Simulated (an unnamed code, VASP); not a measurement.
**Cross-check of RbCaH3 (cubic perovskite-type RbCaH3, size series) between VASP and the unnamed code**

Aim: how closely do two programs agree when they are given the same cell, functional and k mesh? The structure shown is frame 202 of the unnamed code's trajectory.

Method: plane waves, with VASP 6.6.1 beside it; single point at PBE, in the unnamed code.

### Step 1. Set-up

The cell holds 135 atoms: 27 Rb, 27 Ca and 81 H. Cell: a = 13.641 Å, b = 13.641 Å, c = 13.641 Å, α = 90.0°, β = 90.0°, γ = 90.0°. It derives from RbCaH3 (cubic perovskite-type), repeated 3×3×3. As first built, before any earlier steps moved the atoms (in the runner's words): cubic perovskite-type RbCaH3 (cell 4.547, 4.547, 4.547, 90, 90, 90), 3 x 3 x 3 conventional cells; every coordinate displaced by a Gaussian of 0.05 A.

### Step 2. The unnamed code: dynamics, PBE

The unnamed code runs on its default PAW (the set named soft_2) files.

This run makes the geometry at which the two programs are then compared.

The input, input.yaml:

```yaml
crystal:
  lattice:
    - [13.641, 0.0, 0.0]
    - [0.0, 13.641, 0.0]
    - [0.0, 0.0, 13.641]
  atoms:
    - { symbol: Rb, position: [0.007, 0.00332, 0.0009] }
    - { symbol: Ca, position: [0.16873, 0.16475, 0.17302] }
    - { symbol: H, position: [0.16411, 0.16166, 0.9957] }
    - { symbol: H, position: [0.00084, 0.16925, 0.17123] }
    - { symbol: H, position: [0.16882, 0.99443, 0.16732] }
    - { symbol: Rb, position: [0.00068, 0.99255, 0.33108] }
    - { symbol: Ca, position: [0.16139, 0.1623, 0.49943] }
    - { symbol: H, position: [0.16719, 0.16449, 0.3274] }
    - { symbol: H, position: [0.9992, 0.16916, 0.50038] }
    - { symbol: H, position: [0.15596, 0.99812, 0.50039] }
    - { symbol: Rb, position: [0.99627, 0.00195, 0.66869] }
    - { symbol: Ca, position: [0.16699, 0.17064, 0.83496] }
    - { symbol: H, position: [0.17156, 0.1688, 0.66619] }
    - { symbol: H, position: [0.99934, 0.16825, 0.84057] }
    - { symbol: H, position: [0.15841, 0.99455, 0.82801] }
    - { symbol: Rb, position: [0.0053, 0.33155, 0.00182] }
    - { symbol: Ca, position: [0.16167, 0.50073, 0.16663] }
    - { symbol: H, position: [0.16163, 0.49328, 0.00102] }
    - { symbol: H, position: [0.99669, 0.50324, 0.16833] }
    - { symbol: H, position: [0.17194, 0.33022, 0.16458] }
    - { symbol: Rb, position: [0.99699, 0.33144, 0.33347] }
    - { symbol: Ca, position: [0.16815, 0.49755, 0.50836] }
    - { symbol: H, position: [0.16972, 0.49824, 0.32863] }
    - { symbol: H, position: [0.00357, 0.50119, 0.4968] }
    - { symbol: H, position: [0.16624, 0.32652, 0.50068] }
    - { symbol: Rb, position: [0.99766, 0.33881, 0.65843] }
    - { symbol: Ca, position: [0.1696, 0.4994, 0.83203] }
    - { symbol: H, position: [0.16501, 0.50029, 0.67431] }
    - { symbol: H, position: [0.99997, 0.49801, 0.82718] }
    - { symbol: H, position: [0.16518, 0.32827, 0.83494] }
[... 99 atom lines left out ...]
    - { symbol: H, position: [0.83951, 0.66401, 0.49835] }
    - { symbol: Rb, position: [0.66535, 0.6639, 0.66644] }
    - { symbol: Ca, position: [0.83816, 0.83071, 0.82537] }
    - { symbol: H, position: [0.83327, 0.82989, 0.66605] }
    - { symbol: H, position: [0.67168, 0.83076, 0.83582] }
    - { symbol: H, position: [0.82937, 0.66398, 0.83664] }
kpoints:
  mp_grid: { grid: [1, 1, 1] }
hamiltonian:
  xc: pbe
scf:
  occupations: { method: gaussian, width: 0.05 }
output:
  forces: true
  stress: true
md:
  timestep: 0.5
  n_steps: 202
  ensemble: nvt_nose_hoover
  temperature: 300
  initial_velocities: maxwell_boltzmann
  seed: 6261
```

Run with:

```console
> dft run input.yaml --threads 4 --pin off --max-ram 15872MiB --backend cpu --events-out ev --progress --plain --runs-dir out
```

Numbers of over 12 decimals in the logs are rounded to 6 here.

What it wrote:

```text
Warning: md: disabling space-group detection — thermal motion breaks the input geometry's symmetry, so no spatial operation reduces the k-mesh or symmetrises the density; time reversal is kept, so that k and −k are solved as one point where they differ and the mesh holds both, and exact exchange and, on two spinor components, a DFT+U term hold to it where the run has them: on two components no moment then forms, and  [...]
Warning: output.stress: scf.convergence.dr2_threshold = 1e-7 eV (the SCF's general default) is looser than the 1.08e-8 eV advised for a printed stress (1e-10 eV for each atom of the cell: 135, of which 108 are counted). What an SCF threshold leaves in a stress goes as its square root, and in the free energy as the threshold itself, and one threshold admits the most on a small cell: [figures from the program's tests c [...]
Engine: dft, aarch64-unknown-linux-gnu
Pseudopotentials: kind: paw
Pseudopotential: Rb, paw, valence charge 9, recommended cutoff 420 eV (normal), Rb.paw
Pseudopotential: Ca, paw, valence charge 10, recommended cutoff 420 eV (normal), Ca.paw
Pseudopotential: H, paw, valence charge 1, recommended cutoff 420 eV (normal), H.paw
Functional definition: PBE
  parameter kappa = 0.804
  parameter beta = 0.066725
  exchange = pbe_x(kappa = kappa, mu = beta*pi^2/3)
  correlation = pbe_c(beta = beta)
Crystal: 135 atoms, lattice volume = 2538.275 Å³
Basis set: ecut = 420 eV, 49509 PW (Γ), exchange–correlation on 192×192×192 points (8 copies of the dense FFT grid, shifted against one another)
Bands: 432, of which v1, the nominal top of the filled ones, is band 297 counted from 1 (296 counted from 0)
Symmetry: 1 space group operations
k-points: 1
Non-local potential: Rb, projectors of the file, l = 0: 3, l = 1: 2, l = 2: 2
Non-local potential: Ca, projectors of the file, l = 0: 3, l = 1: 2, l = 2: 2
Non-local potential: H, projectors of the file, l = 0: 2, l = 1: 1
PAW form: soft (Blöchl's): semilocal exchange-correlation on the pseudo side does not see the compensation charge
PAW one-centre angular grid: Rb, 110 points (default); XC on 64 Gauss nodes
PAW one-centre angular grid: Ca, 110 points (default); XC on 64 Gauss nodes
PAW one-centre angular grid: H, 110 points (default); XC on 64 Gauss nodes
Initial density: superposition of atomic densities (neutral atoms: chi_scale 0, normalization atom), corrected by the library's trained network
Initial wavefunctions: pseudopotential atomic-orbital guess
Functional: x = pbe(κ = 0.804, μ = 0.219515), c = pbe(β = 0.066725)
SCF iter   1: F=—  HF=-138609.950634 eV  |F-HF|=—  |Δ(HF+E_count)|=         —  Δρ=8.68e-4  dr2=3.17e-2  ethr=1.77e-3  ⟨swp⟩=11.0  Hψ=2594  notcnv=0  defer=6
preconditioner: auto → Resta (q_TF=auto, 2.142 Å⁻¹)  ε∞=2.6  [insulator: Δε(μ)=3.813 eV  Ē_g=10.588 eV  σ=0.050 eV  W_gap=1.00  n_scr=436 (ndim 8)  ℏωp=13.3 eV  f_vac=0.000  D(μ)=0.00/eV (n_scr^D=0)  ε∞_Penn≈2.6]
SCF iter   2: F=—  HF=-138609.964367 eV  |F-HF|=—  |Δ(HF+E_count)|=   1.37e-2  Δρ=5.21e-4  dr2=9.60e-3  ethr=5.33e-6  ⟨swp⟩=3.0  Hψ=1037  notcnv=0  defer=58
SCF iter   3: F=—  HF=-138609.965815 eV  |F-HF|=—  |Δ(HF+E_count)|=   1.45e-3  Δρ=1.54e-4  dr2=5.53e-4  ethr=1.62e-6  ⟨swp⟩=2.0  Hψ=560  notcnv=0  defer=58
SCF iter   4: F=—  HF=-138609.965799 eV  |F-HF|=—  |Δ(HF+E_count)|=   1.59e-5  Δρ=4.22e-5  dr2=5.78e-5  ethr=9.31e-8  ⟨swp⟩=2.0  Hψ=398  notcnv=0  defer=58
SCF iter   5: F=—  HF=-138609.966538 eV  |F-HF|=—  |Δ(HF+E_count)|=   7.39e-4  Δρ=1.06e-5  dr2=2.49e-6  ethr=9.73e-9  ⟨swp⟩=2.0  Hψ=560  notcnv=0  defer=58
SCF iter   6: F=—  HF=-138609.966540 eV  |F-HF|=—  |Δ(HF+E_count)|=   1.65e-6  Δρ=3.04e-6  dr2=2.14e-7  ethr=4.19e-10  ⟨swp⟩=2.0  Hψ=603  notcnv=0  defer=58
SCF iter   7: F=-138609.966540 eV  HF=-138609.966540 eV  |F-HF|=1.48e-8  |Δ(HF+E_count)|=   3.21e-7  Δρ=6.71e-7  dr2=1.03e-8  ethr=1.68e-11  ⟨swp⟩=4.0  Hψ=1076  notcnv=0
SCF 1 converged in 7 iterations: F = -138609.966540 eV  dr2 = 1.03e-8
[...]
SCF iter   6: F=-138607.397924 eV  HF=-138607.397924 eV  |F-HF|=1.10e-8  |Δ(HF+E_count)|=   1.93e-7  Δρ=6.91e-7  dr2=1.45e-8  ethr=1.68e-11  ⟨swp⟩=4.0  Hψ=1045  notcnv=0
SCF 203 converged in 6 iterations: F = -138607.397924 eV  dr2 = 1.45e-8
md step   202: t =   101.00 fs  T =   193.6 K  F+E_penalty+E_count = -138607.39792441 eV  E_kin = 3.353693 eV  conserved = -138604.76860048 eV  P_inst = 0.3501 GPa  (6 SCF iters)
SCF converged after 6 iterations
Free energy (F): -138607.397924 eV
Harris-Foulkes:  -138607.397924 eV  (|F-HF|=1.10e-8)
Internal energy: -138607.397924 eV  (E = F + TS)
E sigma→0 (E₀):  -138607.397924 eV
Fermi energy:    4.044498 eV
--- Per-component energies (eV) ---
  E_band       = -7044.033157
  E_kinetic    = 13792.891467
  E_local      = -38564.607401  (includes V_loc(G=0)·N_el)
  E_nonlocal   = 6498.101585
  E_hartree    = 11647.668006
  E_xc         = -7976.951044
  E_vxc        = -9279.918967  (∫ρ·V_xc dr)
  E_paw        = -93897.673330  (= ΣΔE_a)
  E_vpaw       = -2785.742060  (= ΣTr[D̂ρ^β])
  E_aug_tail   = -0.094375  (compensation charges beyond the density's cutoff)
  E_ewald      = -30106.732832
  E_smearing   = -0.000000  (= −TS)
  E_closure    = -0.000000  (closes the sum)
  Σ components = -138607.397924   (vs F -138607.397924, Δ=0.00e0)
--- Forces (eV/Å), atoms counted from 1 ---
  atom   1  Rb    -0.03479226    -0.10839049    -0.00339152
  atom   2  Ca    -0.06615003    -0.37812241     0.27086366
  atom   3  H     -0.00040962     0.01370106     0.30963232
  atom   4  H      0.38454251    -0.03092822    -0.11642768
  atom   5  H      0.02820545    -0.02036036    -0.00484012
  atom   6  Rb    -0.00944221    -0.12912489     0.06417414
  atom   7  Ca     0.03886281    -0.11470670     0.02613559
  atom   8  H     -0.30233293    -0.06900799     0.31539792
  atom   9  H     -0.13451813     0.06275751    -0.10491646
  atom  10  H     -0.03629552    -0.02021039    -0.14377691
  atom  11  Rb     0.17195572    -0.01779374    -0.22307230
  atom  12  Ca     0.10782885    -0.06008903     0.24035444
  atom  13  H     -0.03068435     0.09962281    -0.12986866
  atom  14  H     -0.15142210    -0.00952118     0.15820586
  atom  15  H     -0.16376541     0.41040075    -0.10120418
  atom  16  Rb     0.00203818    -0.24607290     0.13016311
  atom  17  Ca    -0.50418582     0.07754598     0.35235329
  atom  18  H     -0.11066977    -0.11919508    -0.56701140
  atom  19  H      0.18575955    -0.08389870    -0.22894276
  atom  20  H     -0.04366409     0.58463764    -0.12301392
  atom  21  Rb     0.11092178    -0.02309479    -0.18169475
  atom  22  Ca     0.35356831    -0.26539642    -0.10292142
  atom  23  H      0.07956330     0.01143478     0.03240519
  atom  24  H     -0.62260870    -0.07389078     0.04717566
[...]
atom 128  H     -0.26135665     0.19600836    -0.24172066
  atom 129  H      0.21539191     0.12583396     0.06144404
  atom 130  H     -0.02267803    -0.03503751     0.05798026
  atom 131  Rb     0.39332047    -0.02468489    -0.18740134
  atom 132  Ca     0.12054056    -0.14380473    -0.63393792
  atom 133  H     -0.06176757     0.13186406    -0.16685043
  atom 134  H     -0.04402803    -0.06320925     0.21635201
  atom 135  H     -0.12720732    -0.19420004     0.10663598
  max |Σ_I F_I| component: 3.20e-5 eV/Å
--- Stress (GPa, compression-positive) ---
        0.197046       0.020873       0.000989
        0.020873       0.245807       0.029376
        0.000989       0.029376       0.181052
  P = ⅓ Tr σ = 0.2080 GPa (2.080 kbar)
--- MD trajectory: 202 steps, t = 0.0 → 101.0 fs ---
  final state: T = 193.6 K   F+E_penalty+E_count = -138607.39792441 eV   E_kin = 3.353693 eV
  conserved energy: peak-to-peak 2.194e-3 eV (1.625e-5 eV/atom) over 101.0 fs
```

Run time: 36 min. Hardware: 4 threads of Arm Neoverse V2, shared host; peak memory 3.3 GiB.

### Step 3. VASP: single point, PBE

The same cell, functional, mesh and smearing now go to VASP, with its own data sets and cutoff.

Lines of VASP's logs that name or quote its potential files are left out.

The input, INCAR:

```
SYSTEM = RbCaH3
PREC = Accurate
ENCUT = 400
EDIFF = 1E-05
NELM = 200
ISMEAR = 0
SIGMA = 0.05
LREAL = Auto
ALGO = All
GGA = PE
NBANDS = 391
LORBIT = 11
LWAVE = .FALSE.
LCHARG = .FALSE.
ISIF = 2
```

The input, POSCAR:

```
RbCaH3
1.0
   13.6410000000      0.0000000000      0.0000000000
    0.0000000000     13.6410000000      0.0000000000
    0.0000000000      0.0000000000     13.6410000000
Rb Ca H
27 27 81
Direct
    0.0151748406      0.0032622242      0.9974268749
    0.0035921120      0.0024778242      0.3310534418
    0.9943259292      0.9889964079      0.6775896195
    0.9986144711      0.3397991350      0.9967524375
    0.9935268675      0.3271314420      0.3403342863
    0.9972802580      0.3461109889      0.6673557657
    0.9996187963      0.6473718936      0.9990983066
    0.9699802067      0.6757789018      0.3340077707
    0.9973682281      0.6563301811      0.6930430320
    0.3210248516      0.9952129609      0.9893336266
    0.3671871564      0.0085624221      0.3285682868
    0.3502455832      0.9943039367      0.6647020013
    0.3358331501      0.3291620849      0.9969650319
    0.3429000806      0.3409060919      0.3467047870
    0.3344256286      0.3364562715      0.6588006744
    0.3239571879      0.6528626934      0.9907704714
    0.3252767392      0.6666226816      0.3511985925
    0.3277985485      0.6628033135      0.6790851111
    0.6771570999      0.0143098013      0.9959826992
    0.6692177993      0.9950736750      0.3403636097
    0.6425921853      0.0079539623      0.6677223077
    0.6504288542      0.3340004399      0.0077413679
    0.6610292501      0.3506414486      0.3329521296
    0.6555164577      0.3275932849      0.6517703981
    0.6748552159      0.6766366102      0.9911516751
    0.6623341397      0.6970749945      0.3313466755
    0.6442342937      0.6691958068      0.6724140459
    0.1742834103      0.1662927938      0.1585807492
    0.1731764533      0.1625467341      0.4955208562
    0.1703467488      0.1613444762      0.8212227843
[... 99 atom lines left out ...]
    0.8436258339      0.8313906605      0.3388607873
    0.6600689099      0.8299978007      0.4971189795
    0.8218239132      0.6679202405      0.4861007258
    0.8364782641      0.8196099993      0.6795322924
    0.6666813283      0.8314419764      0.8181145077
    0.8408474452      0.6678176087      0.8437211348
```

The input, KPOINTS:

```
Automatic mesh
0
Gamma
1 1 1
0 0 0
```

PAW data sets: Rb_sv, Ca_sv and H (PBE family, release 64).

Run with:

```console
> export OMP_NUM_THREADS=5
> mpirun -np 1 vasp_gam
```

What it wrote:

```text
[banner, memory and clock lines left out]
running    1 mpi-ranks, on    1 nodes
[...]
Offloading initialized ...    1 GPUs detected
[...]
LDA part: xc-table for (Slater+PW92), standard interpolation
 POSCAR, INCAR and KPOINTS ok, starting setup
[...]
entering main loop
       N       E                     dE             d eps       ncg     rms           ort
DAV:   1     0.606764521665E+04    0.60676E+04   -0.27614E+05   391   0.122E+03
DAV:   2     0.163201337214E+03   -0.59044E+04   -0.57011E+04   391   0.365E+02
DAV:   3    -0.401344040672E+03   -0.56455E+03   -0.56200E+03   391   0.108E+02
DAV:   4    -0.438192050959E+03   -0.36848E+02   -0.36763E+02   391   0.254E+01
DAV:   5    -0.441610484979E+03   -0.34184E+01   -0.34175E+01   391   0.608E+00
SDA:   6    -0.372693748128E+03    0.68917E+02   -0.34175E+01   391   0.813E+02   0.000E+00
 gam= 0.000 g(H,U,f)=  0.777E+02 0.362E+01 0.380E-17 ort(H,U,f) = 0.000E+00 0.000E+00 0.000E+00
 gam= 0.000 trial= 0.400  step=  0.5298 mean=  0.4000
[...]
gam= 0.420 trial= 0.557  step=  0.8171 mean=  0.5572
CGA:  19    -0.399140508224E+03   -0.20685E-03   -0.20713E-03   391   0.250E-03  -0.215E-05
 gam= 0.502 g(H,U,f)=  0.246E-03 0.427E-05 0.622E-23 ort(H,U,f) =-0.671E-05 0.456E-05 0.202E-22
 gam= 0.502 trial= 0.583  step=  0.8259 mean=  0.5831
CGA:  20    -0.399140612379E+03   -0.10415E-03   -0.10277E-03   391   0.126E-03   0.114E-04
 gam= 0.503 g(H,U,f)=  0.124E-03 0.192E-05 0.335E-23 ort(H,U,f) = 0.143E-04-0.289E-05-0.284E-22
 gam= 0.503 trial= 0.607  step=  0.7244 mean=  0.6074
CGA:  21    -0.399140660853E+03   -0.48474E-04   -0.47605E-04   391   0.471E-04   0.149E-04
 gam= 0.375 g(H,U,f)=  0.451E-04 0.201E-05 0.266E-22 ort(H,U,f) = 0.159E-04-0.109E-05-0.458E-22
 gam= 0.375 trial= 0.619  step=  0.6935 mean=  0.6191
CGA:  22    -0.399140679389E+03   -0.18536E-04   -0.18257E-04   391   0.182E-04   0.751E-05
 gam= 0.386 g(H,U,f)=  0.174E-04 0.777E-06 0.234E-22 ort(H,U,f) = 0.667E-05 0.842E-06 0.101E-22
 gam= 0.386 trial= 0.627  step=  0.7227 mean=  0.6266
CGA:  23    -0.399140687190E+03   -0.78010E-05   -0.76217E-05   391   0.716E-05   0.373E-05
 gam= 0.394 g(H,U,f)=  0.698E-05 0.176E-06 0.627E-23 ort(H,U,f) = 0.330E-05 0.435E-06 0.153E-22
 gam= 0.394 trial= 0.636  step=  0.7170 mean=  0.6362
 final diagonalization occupied
   1 F= -.39914069E+03 E0= -.39914069E+03  d E =-.792816E-19
```

Parts of OUTCAR (step 3):

```text
  FREE ENERGIE OF THE ION-ELECTRON SYSTEM (eV)
  ---------------------------------------------------
  free  energy   TOTEN  =      -399.1406871898 eV

  energy  without entropy=     -399.1406871898  energy(sigma->0) =     -399.14068719
```

The run ends at a pressure of 0.03 GPa, with forces up to 1.0 eV/Å.

### Step 4. Comparison

Known differences besides the potentials themselves: the cutoff is 420 eV in the unnamed code and 400 eV in VASP (PREC = Accurate, projectors in real space); VASP leaves aspherical gradient terms in its spheres out (LASPH is not set), the unnamed code keeps them. Total energies have different zeros and are not compared.

Forces on 8 of the 135 atoms, those with the largest forces and the largest differences (eV/Å; atoms numbered as in POSCAR):

| atom | unnamed code x, y, z | VASP x, y, z |
| --- | --- | --- |
| Ca36 | -0.530, 0.188, -0.445 | -0.536, 0.182, -0.450 |
| Ca39 | -0.278, -0.563, 0.473 | -0.281, -0.574, 0.476 |
| Ca40 | -0.297, -0.295, 0.586 | -0.306, -0.301, 0.593 |
| Ca41 | -0.468, -0.061, 0.880 | -0.475, -0.061, 0.890 |
| Ca46 | -0.138, 0.569, 0.442 | -0.141, 0.572, 0.445 |
| H70 | 0.111, -0.072, 0.889 | 0.111, -0.071, 0.898 |
| H94 | -0.136, -0.060, -0.689 | -0.136, -0.060, -0.701 |
| H99 | -0.058, 0.940, -0.011 | -0.059, 0.953, -0.011 |

The forces differ by 2.9 meV/Å r.m.s., which is 1.2 % of the r.m.s. force of 0.24 eV/Å (both taken over all components).

### Step 5. Results

| Item | Value |
| --- | --- |
| r.m.s. force difference (single point, PBE) | 1.2 % of the r.m.s. force |

In words: The r.m.s. force difference is 1.2 % of the r.m.s. force (single point, PBE), within the 3 % picked in this series as the mark of a large difference. Such differences can come from data sets, numerical settings and the points named under the comparisons, not from the functional's error against experiment.

[Lines on the potential files, build, host, timing and source positions are cut from VASP's logs without a mark.]

[Logs are printed without paths, hosts, clocks, repeated set-up lines and the standing remarks that a program may print on its own settings, such as how far it seeks lower states.]

[Hosts, paths, dates, database ids (printed as entryN), source tags and the programs' standing remarks are cut or masked in the printed files.]
